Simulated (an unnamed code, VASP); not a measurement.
# Co2CuS4 (Carrollite): VASP beside the unnamed code, part 2 of 2

Aim: how closely do two programs agree when they are given the same cell, functional and k mesh? The cell is taken from a series of VASP runs on this material, whose earlier steps may have relaxed, scaled or displaced it; both programs get it as it stands.

VASP 6.6.1 and the unnamed code.

So far. Step 2 (unnamed code: single point, PBE, DFT+U): The run ends at a pressure of 0.85 GPa, with forces up to 1.9 eV/Å.

## 3. VASP: single point, PBE, DFT+U

Level of this step: PBE, DFT+U (Co d 3.5 eV, Cu d 6 eV), spin-polarised from a ferrimagnetic start; plane waves and PAW (Co, Cu, S) (VASP).

The same cell, functional, mesh and smearing now go to VASP, with its own data sets and cutoff.

Lines of VASP's logs that name or quote its potential files are left out.

Input file INCAR:

```
SYSTEM = Co2CuS4
PREC = Normal
ENCUT = 360
EDIFF = 1E-06
NELM = 150
ISMEAR = -1
SIGMA = 0.1
LREAL = .FALSE.
ALGO = Normal
GGA = PE
NBANDS = 75
ISPIN = 2
MAGMOM = 3 3 3 3 -1 -1 0 0 0 0 0 0 0 0
LDAU = .TRUE.
LDAUTYPE = 2
LDAUL = 2 2 -1
LDAUU = 3.5 6 0
LDAUJ = 0 0 0
LDAUPRINT = 1
LASPH = .TRUE.
LMAXMIX = 4
LORBIT = 11
LWAVE = .FALSE.
LCHARG = .FALSE.
KPAR = 4
AMIX = 0.2
BMIX = 1E-04
AMIX_MAG = 0.8
BMIX_MAG = 1E-04
```

Input file POSCAR:

```
Co2CuS4
1.0
    0.0000000000      4.7320000000      4.7320000000
    4.7320000000      0.0000000000      4.7320000000
    4.7320000000      4.7320000000      0.0000000000
Co Cu S
4 2 8
Direct
    0.1250000000      0.1250000000      0.1250000000
    0.6250000000      0.1250000000      0.1250000000
    0.1250000000      0.1250000000      0.6250000000
    0.1250000000      0.6250000000      0.1250000000
    0.7500000000      0.7500000000      0.7500000000
    0.5000000000      0.5000000000      0.5000000000
    0.8820000000      0.8820000000      0.8820000000
    0.8960000000      0.3680000000      0.3680000000
    0.8820000000      0.8820000000      0.3540000000
    0.3680000000      0.8960000000      0.3680000000
    0.3540000000      0.8820000000      0.8820000000
    0.3680000000      0.3680000000      0.3680000000
    0.8820000000      0.3540000000      0.8820000000
    0.3680000000      0.3680000000      0.8960000000
```

Input file KPOINTS:

```
Automatic mesh
0
Gamma
4 4 4
0 0 0
```

Potentials, in the order of the species: Co, Cu and S (PBE family, release 64).

Launch:

```console
mpirun -np 4 vasp_std
```

Numbers of over 12 decimals in the logs are rounded to 6 here.

Log:

```text
[banner, memory and clock lines left out]
running    4 mpi-ranks, on    1 nodes
 distrk:  each k-point on    1 cores,    4 groups
 distr:  one band on    1 cores,    1 groups

 POSCAR found type information on POSCAR CoCuS
 POSCAR found :  3 types and      14 ions
 LDA part: xc-table for (Slater+PW92), standard interpolation
 POSCAR, INCAR and KPOINTS ok, starting setup
 FFT: planning ... GRIDC
 FFT: planning ... GRID_SOFT
 FFT: planning ... GRID
 WAVECAR not read
 entering main loop
       N       E                     dE             d eps       ncg     rms          rms(c)
DAV:   1     0.902660124973E+03    0.90266E+03   -0.34849E+04  2400   0.125E+03
DAV:   2     0.873723615963E+02   -0.81529E+03   -0.76715E+03  2416   0.341E+02
DAV:   3    -0.537685302553E+02   -0.14114E+03   -0.12671E+03  2624   0.151E+02
DAV:   4    -0.661291894752E+02   -0.12361E+02   -0.12115E+02  3104   0.479E+01
DAV:   5    -0.668727521777E+02   -0.74356E+00   -0.74197E+00  3584   0.125E+01    0.484E+01
DAV:   6    -0.651583913053E+02    0.17144E+01   -0.80665E+01  3392   0.118E+02    0.581E+01
DAV:   7    -0.550872660132E+02    0.10071E+02   -0.28434E+01  3556   0.118E+02    0.212E+01
DAV:   8    -0.560180576522E+02   -0.93079E+00   -0.53939E+00  3704   0.332E+01    0.168E+01
DAV:   9    -0.569812485511E+02   -0.96319E+00   -0.26022E+00  3884   0.244E+01    0.889E+00
DAV:  10    -0.578107430751E+02   -0.82949E+00   -0.19071E+00  4077   0.244E+01    0.582E+00
DAV:  11    -0.582861540151E+02   -0.47541E+00   -0.46548E-01  3898   0.846E+00    0.467E+00
DAV:  12    -0.586922996020E+02   -0.40615E+00   -0.25020E-01  3954   0.368E+00    0.369E+00
DAV:  13    -0.592155243316E+02   -0.52322E+00   -0.37010E-01  4368   0.926E+00    0.130E+00
DAV:  14    -0.593207472186E+02   -0.10522E+00   -0.29548E-01  3737   0.360E+00    0.112E+00
[...]
DAV:  20    -0.593691436103E+02   -0.10258E-03   -0.14268E-04  4450   0.131E-01    0.701E-02
DAV:  21    -0.593691783554E+02   -0.34745E-04   -0.82209E-05  4104   0.899E-02    0.475E-02
DAV:  22    -0.593691979637E+02   -0.19608E-04   -0.23530E-05  3893   0.641E-02    0.199E-02
DAV:  23    -0.593692045552E+02   -0.65915E-05   -0.16455E-05  3116   0.306E-02    0.121E-02
DAV:  24    -0.593692063980E+02   -0.18428E-05   -0.25425E-06  1934   0.143E-02    0.971E-03
DAV:  25    -0.593692096366E+02   -0.32387E-05   -0.18153E-06  1742   0.240E-02    0.474E-03
DAV:  26    -0.593692108220E+02   -0.11854E-05   -0.44560E-06  2614   0.146E-02    0.305E-03
DAV:  27    -0.593692113080E+02   -0.48596E-06   -0.22909E-06  1808   0.771E-03
   1 F= -.59369211E+02 E0= -.59277597E+02  d E =-.183228E+00  mag=     0.0004
```

Parts of OUTCAR (step 3):

```text
ion  position               nearest neighbor table
   1  0.125  0.125  0.125-   8 2.30   9 2.30  10 2.30  11 2.30  13 2.30  14 2.30
   2  0.625  0.125  0.125-   9 2.30  10 2.30  13 2.30  14 2.30   7 2.30  12 2.30
   3  0.125  0.125  0.625-   8 2.30  10 2.30  11 2.30  13 2.30  12 2.30   7 2.30
   4  0.125  0.625  0.125-   8 2.30   9 2.30  11 2.30  14 2.30  12 2.30   7 2.30
   5  0.750  0.750  0.750-   7 2.16   9 2.16  11 2.16  13 2.16
   6  0.500  0.500  0.500-  12 2.16  10 2.16   8 2.16  14 2.16
   7  0.882  0.882  0.882-   5 2.16   3 2.30   4 2.30   2 2.30
   8  0.896  0.368  0.368-   6 2.16   4 2.30   3 2.30   1 2.30
   9  0.882  0.882  0.354-   5 2.16   4 2.30   2 2.30   1 2.30
  10  0.368  0.896  0.368-   6 2.16   3 2.30   2 2.30   1 2.30
  11  0.354  0.882  0.882-   5 2.16   4 2.30   3 2.30   1 2.30
  12  0.368  0.368  0.368-   6 2.16   3 2.30   4 2.30   2 2.30
  13  0.882  0.354  0.882-   5 2.16   3 2.30   2 2.30   1 2.30
  14  0.368  0.368  0.896-   6 2.16   4 2.30   2 2.30   1 2.30

  LATTYP: Found a face centered cubic cell.
 ALAT       =     9.4640000000

 Subroutine GETGRP returns: Found 48 space group operations
 (whereof 24 operations were pure point group operations)

The static configuration has the point symmetry T_d .
 The point group associated with its full space group is O_h .

 Found      8 irreducible k-points:

   k-points           NKPTS =      8   k-points in BZ     NKDIM =      8   number of bands    NBANDS=     75

   dimension x,y,z NGX =    32 NGY =   32 NGZ =   32
   dimension x,y,z NGXF=    64 NGYF=   64 NGZF=   64

   ENCUT  =  360.0 eV  26.46 Ry    5.14 a.u.  10.35 10.35 10.35*2*pi/ulx,y,z

   NELECT =     106.0000    total number of electrons

 k-points in reciprocal lattice and weights: Automatic mesh
   0.00000000  0.00000000  0.00000000       0.016
   0.25000000  0.00000000  0.00000000       0.125
   0.50000000  0.00000000  0.00000000       0.062
   0.25000000  0.25000000  0.00000000       0.094
   0.50000000  0.25000000  0.00000000       0.375
  -0.25000000  0.25000000  0.00000000       0.188
   0.50000000  0.50000000  0.00000000       0.047
  -0.25000000  0.50000000  0.25000000       0.094

atom =   1  type =  1  l = 2

 onsite density matrix

spin component  1

  0.9228 -0.0002 -0.0140 -0.0002 -0.0000
 -0.0002  0.9228  0.0070 -0.0002 -0.0121
 -0.0140  0.0070  0.4732  0.0070  0.0000
 -0.0002 -0.0002  0.0070  0.9228  0.0121
 -0.0000 -0.0121  0.0000  0.0121  0.4732

spin component  2

  0.9228 -0.0002 -0.0139 -0.0002 -0.0000
 -0.0002  0.9228  0.0070 -0.0002 -0.0121
 -0.0139  0.0070  0.4730  0.0070  0.0000
 -0.0002 -0.0002  0.0070  0.9228  0.0121
 -0.0000 -0.0121  0.0000  0.0121  0.4730

 occupancies and eigenvectors

  o =  0.4724  v =  0.0000  0.0000  0.0000  0.0000  0.0000 -0.0067  0.0295 -0.2180 -0.0227  0.9752      0.0000  0.0000  0.0000  0.0000  0.0000  0.0000  0.0000  0.0000  0.0000  0.0000
  o =  0.4724  v =  0.0000  0.0000  0.0000  0.0000  0.0000 -0.0301  0.0092 -0.9752  0.0209 -0.2180      0.0000  0.0000  0.0000  0.0000  0.0000  0.0000  0.0000  0.0000  0.0000  0.0000
  o =  0.4726  v = -0.0298  0.0222 -0.9622  0.0077  0.2697  0.0000  0.0000  0.0000  0.0000  0.0000      0.0000  0.0000  0.0000  0.0000  0.0000  0.0000  0.0000  0.0000  0.0000  0.0000
  o =  0.4726  v =  0.0084  0.0217  0.2697 -0.0300  0.9622  0.0000  0.0000  0.0000  0.0000  0.0000      0.0000  0.0000  0.0000  0.0000  0.0000  0.0000  0.0000  0.0000  0.0000  0.0000
  o =  0.9223  v =  0.0000  0.0000  0.0000  0.0000  0.0000  0.5774  0.5774  0.0000  0.5774  0.0000      0.0000  0.0000  0.0000  0.0000  0.0000  0.0000  0.0000  0.0000  0.0000  0.0000
  o =  0.9224  v =  0.5774  0.5774  0.0000  0.5774 -0.0000  0.0000  0.0000  0.0000  0.0000  0.0000      0.0000  0.0000  0.0000  0.0000  0.0000  0.0000  0.0000  0.0000  0.0000  0.0000
  o =  0.9237  v =  0.0000  0.0000  0.0000  0.0000  0.0000 -0.6019 -0.1761  0.0279  0.7780  0.0255      0.0000  0.0000  0.0000  0.0000  0.0000  0.0000  0.0000  0.0000  0.0000  0.0000
  o =  0.9237  v =  0.0000  0.0000  0.0000  0.0000  0.0000  0.5509 -0.7967 -0.0255  0.2458  0.0279      0.0000  0.0000  0.0000  0.0000  0.0000  0.0000  0.0000  0.0000  0.0000  0.0000
  o =  0.9237  v =  0.7850 -0.5851 -0.0365 -0.1999  0.0103  0.0000  0.0000  0.0000  0.0000  0.0000      0.0000  0.0000  0.0000  0.0000  0.0000  0.0000  0.0000  0.0000  0.0000  0.0000
  o =  0.9237  v = -0.2224 -0.5687  0.0103  0.7910  0.0365  0.0000  0.0000  0.0000  0.0000  0.0000      0.0000  0.0000  0.0000  0.0000  0.0000  0.0000  0.0000  0.0000  0.0000  0.0000

atom =   2  type =  1  l = 2

 onsite density matrix

spin component  1

  0.9228  0.0002  0.0140 -0.0002  0.0000
  0.0002  0.9228  0.0070  0.0002 -0.0121
  0.0140  0.0070  0.4732 -0.0070 -0.0000
 -0.0002  0.0002 -0.0070  0.9228 -0.0121
  0.0000 -0.0121 -0.0000 -0.0121  0.4732

spin component  2

  0.9228  0.0002  0.0139 -0.0002  0.0000
  0.0002  0.9228  0.0070  0.0002 -0.0121
  0.0139  0.0070  0.4730 -0.0070 -0.0000
 -0.0002  0.0002 -0.0070  0.9228 -0.0121
[...]
o =  0.9460  v =  0.0000  0.0000  0.0000  0.0000  0.0000  0.0000 -0.0000  0.9146 -0.0000  0.4043      0.0000  0.0000  0.0000  0.0000  0.0000  0.0000  0.0000  0.0000  0.0000  0.0000

 average (electrostatic) potential at core
       1 -81.4520       2 -81.4520       3 -81.4520       4 -81.4520       5 -63.4109
       6 -63.4109       7 -85.2289       8 -85.2289       9 -85.2289      10 -85.2289
      11 -85.2289      12 -85.2289      13 -85.2289      14 -85.2289

 E-fermi :   6.3748

 spin component 1
 k-point     1 :       0.0000    0.0000    0.0000
  band No.  band energies     occupation
    ...
     47       4.8598      1.00000
     48       4.8598      1.00000
     49       5.0267      1.00000
     50       5.0267      1.00000
     51       5.0267      1.00000
     52       6.9513      0.00313
     53       6.9513      0.00313
     54       6.9513      0.00313
     55       8.7245      0.00000
     56       8.7245      0.00000
    ...

 k-point     2 :       0.2500    0.0000    0.0000
  band No.  band energies     occupation
    ...
     48       4.9882      1.00000
     49       5.0965      1.00000
     50       5.2187      0.99999
     51       5.2187      0.99999
     52       6.1908      0.86295
     53       6.7767      0.01765
     54       6.7767      0.01765
     55       8.2906      0.00000
     56       8.2906      0.00000
     57       8.2979      0.00000
    ...

 k-point     3 :       0.5000    0.0000    0.0000
  band No.  band energies     occupation
    ...
     50       5.5791      0.99965
     51       5.8163      0.99626
     52       5.8163      0.99626
     53       6.2419      0.79068
     54       6.2419      0.79066
     55       7.8539      0.00000
     56       8.0168      0.00000
     57       8.0168      0.00000
     58       8.1385      0.00000
     59       8.2449      0.00000
    ...

 k-point     4 :       0.2500    0.2500    0.0000
  band No.  band energies     occupation
    ...
     48       5.0799      1.00000
     49       5.2607      0.99999
     50       5.2607      0.99999
     51       5.4003      0.99994
     52       5.9663      0.98345
     53       6.7155      0.03210
     54       6.7155      0.03209
     55       7.9987      0.00000
     56       7.9987      0.00000
     57       8.0056      0.00000
    ...

 k-point     5 :       0.5000    0.2500    0.0000
  band No.  band energies     occupation
    ...
     50       5.4986      0.99984
     51       5.6751      0.99909
     52       5.7141      0.99865
     53       6.2481      0.78035
     54       6.3559      0.54707
     55       7.5962      0.00000
     56       7.6635      0.00000
     57       7.8266      0.00000
     58       8.2178      0.00000
     59       8.2659      0.00000
    ...

 k-point     6 :      -0.2500    0.2500    0.0000
  band No.  band energies     occupation
    ...
     49       5.3863      0.99995
     50       5.3872      0.99995
     51       5.5895      0.99961
     52       5.6349      0.99939
     53       6.2886      0.70321
     54       6.5285      0.17697
     55       7.9298      0.00000
     56       8.0186      0.00000
     57       8.0299      0.00000
     58       8.0537      0.00000
    ...

  Total       -1.1856763     -1.1856763     -1.1856763      0.0000000      0.0000000      0.0000000
  in kB       -8.9642202     -8.9642202     -8.9642202      0.0000000      0.0000000      0.0000000
  external PRESSURE =      -8.9642202 kB  Pullay stress =       0.0000000 kB

  energy-cutoff  :      360.00
  volume of cell :      211.92
      direct lattice vectors                 reciprocal lattice vectors
     0.000000000  4.732000000  4.732000000    -0.105663567  0.105663567  0.105663567
     4.732000000  0.000000000  4.732000000     0.105663567 -0.105663567  0.105663567
     4.732000000  4.732000000  0.000000000     0.105663567  0.105663567 -0.105663567

 POSITION                                       TOTAL-FORCE (eV/Angst)
 -----------------------------------------------------------------------------------
      1.18300      1.18300      1.18300         0.000000      0.000000      0.000000
      1.18300      3.54900      3.54900         0.000000      0.000000      0.000000
      3.54900      3.54900      1.18300         0.000000      0.000000      0.000000
      3.54900      1.18300      3.54900         0.000000      0.000000      0.000000
      7.09800      7.09800      7.09800         0.000000      0.000000      0.000000
      4.73200      4.73200      4.73200         0.000000      0.000000      0.000000
      8.34725      8.34725      8.34725         0.940065      0.940065      0.940065
      3.48275      5.98125      5.98125        -0.940065      0.940065      0.940065
      5.84875      5.84875      8.34725        -0.940065     -0.940065      0.940065
      5.98125      3.48275      5.98125         0.940065     -0.940065      0.940065
      8.34725      5.84875      5.84875         0.940065     -0.940065     -0.940065
      3.48275      3.48275      3.48275        -0.940065     -0.940065     -0.940065
      5.84875      8.34725      5.84875        -0.940065      0.940065     -0.940065
      5.98125      5.98125      3.48275         0.940065      0.940065     -0.940065
 -----------------------------------------------------------------------------------
    total drift:                                0.000000      0.000000      0.000000

  FREE ENERGIE OF THE ION-ELECTRON SYSTEM (eV)
  ---------------------------------------------------
  free  energy   TOTEN  =       -59.3692113080 eV

  energy  without entropy=      -59.1859836198  energy(sigma->0) =      -59.27759746

 total charge
# of ion       s       p       d       tot
------------------------------------------
    1        0.409   0.527   7.398   8.334
    2        0.409   0.527   7.398   8.334
    3        0.409   0.527   7.398   8.334
    4        0.409   0.527   7.398   8.334
    5        0.443   0.514   9.376  10.333
    6        0.443   0.514   9.376  10.333
    7        1.341   2.337   0.000   3.677
    8        1.341   2.337   0.000   3.677
    9        1.341   2.337   0.000   3.677
   10        1.341   2.337   0.000   3.677
   11        1.341   2.337   0.000   3.677
   12        1.341   2.337   0.000   3.677
   13        1.341   2.337   0.000   3.677
   14        1.341   2.337   0.000   3.677
--------------------------------------------------
tot         13.249  21.829  48.345  83.423

 magnetization (x)
# of ion       s       p       d       tot
------------------------------------------
    1        0.000   0.000   0.000   0.000
    2        0.000   0.000   0.000   0.000
    3        0.000   0.000   0.000   0.000
    4        0.000   0.000   0.000   0.000
    5       -0.000  -0.000  -0.000  -0.000
    6       -0.000  -0.000  -0.000  -0.000
    7       -0.000  -0.000   0.000  -0.000
    8       -0.000  -0.000   0.000  -0.000
    9       -0.000  -0.000   0.000  -0.000
   10       -0.000  -0.000   0.000  -0.000
   11       -0.000  -0.000   0.000  -0.000
   12       -0.000  -0.000   0.000  -0.000
   13       -0.000  -0.000   0.000  -0.000
   14       -0.000  -0.000   0.000  -0.000
--------------------------------------------------
tot         -0.000  -0.001   0.001   0.000

[... 6 further parts left out ...]
```

The k-mesh is coarse for a metal.

The run ends at a pressure of -0.90 GPa, with forces up to 1.6 eV/Å.

## 4. Differences

Known differences besides the potentials themselves: U acts on the PAW sphere in VASP and on atomic orbitals in the unnamed code, so only states and trends compare; the data sets hold 154 valence electrons in the unnamed code (default PAW (the set named soft_2) files) and 106 in VASP; the cutoff is 420 eV in the unnamed code and 360 eV in VASP (PREC = Normal). Total energies have different zeros and are not compared.

The two programs side by side:

```
                                        quantity  unnamed  VASP  difference
                                  pressure (GPa)    0.85  -0.90       +1.74
pressure without the unnamed code's Pulay correction (GPa)    0.79  -0.90       +1.69
```

Forces on 7 of the 14 atoms, those with the largest forces and the largest differences (eV/Å; atoms numbered as in POSCAR):

```
atom         unnamed x, y, z            VASP x, y, z
  S7     1.080, 1.080, 1.080     0.940, 0.940, 0.940
  S8    -1.080, 1.080, 1.080    -0.940, 0.940, 0.940
  S9   -1.080, -1.080, 1.080   -0.940, -0.940, 0.940
 S10    1.080, -1.080, 1.080    0.940, -0.940, 0.940
 S12  -1.080, -1.080, -1.080  -0.940, -0.940, -0.940
 S13   -1.080, 1.080, -1.080   -0.940, 0.940, -0.940
 S14    1.080, 1.080, -1.080    0.940, 0.940, -0.940
```

The forces differ by 106 meV/Å r.m.s., which is 14.9 % of the r.m.s. force of 0.71 eV/Å (both taken over all components). The unnamed code's pressure holds a Pulay correction of 0.06 GPa; VASP's holds none.

## 5. Outcome

| Quantity | Value |
| --- | --- |
| r.m.s. force difference (single point, PBE, DFT+U) | 15 % of the r.m.s. force |
| difference in pressure (single point, PBE, DFT+U) | 1.7 GPa |

The r.m.s. force difference is 15 % of the r.m.s. force (single point, PBE, DFT+U). How closely two codes agree says nothing of how well the functional describes the real material.

[Lines on the potential files, build, host, timing and source positions are cut from VASP's logs without a mark.]

[Logs are printed without paths, hosts, clocks, repeated set-up lines and the standing remarks that a program may print on its own settings, such as how far it seeks lower states.]

[Hosts, paths, dates, database ids (printed as entryN), source tags and the programs' standing remarks are cut or masked in the printed files.]
